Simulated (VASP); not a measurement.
Crystal: YbB6.

```xyz
7
Lattice="4.1444 0.0000 0.0000 0.0000 4.1444 0.0000 0.0000 0.0000 4.1444" Properties=species:S:1:pos:R:3 pbc="T T T"
Yb    0.0000    0.0000    0.0000
B     2.0722    2.0722    3.2865
B     2.0722    2.0722    0.8579
B     2.0722    3.2865    2.0722
B     3.2865    2.0722    2.0722
B     2.0722    0.8579    2.0722
B     0.8579    2.0722    2.0722
```

Base run:

```yaml
Program: VASP 6.6.1
Functional: revPBE
Potentials_or_basis: VASP PAW PBE potentials, release 64 (Yb, B)
Cutoff: 520 eV
k_mesh: 5 × 5 × 5
Occupations: fermi-dirac, width 0.05 eV
Spin: collinear spin, ferromagnetic start
Starting_moments: "[1.0, 0.0, 0.0, 0.0, 0.0, 0.0, 0.0] μB"
```

Its results: pressure 2.3 GPa; net moment 0.00 μB per cell; largest force 1.753 eV/Å.

Task: The run is repeated on the same cell with these changes: functional from revPBE to AM05. What comes out?

Result: Pressure -2.7 GPa; net moment 0.00 μB per cell; largest force 1.659 eV/Å.

AM05 binds more tightly than revPBE, so the same cell stands under less pressure.

Caveats: the PAW data sets were made with another functional, which shifts forces and pressure a little.

Wall-clock times with 7 atoms in the input: revPBE band structure, 5.1 min; AM05 band structure, 5.1 min. They ran on one MPI rank of AMD EPYC 9R45 (Zen 5). Launch command: `mpirun -np 1 vasp_std > vasp.out`. The times give a sense of scale, and aren't a controlled comparison. The hosts were shared, so the times are rough.
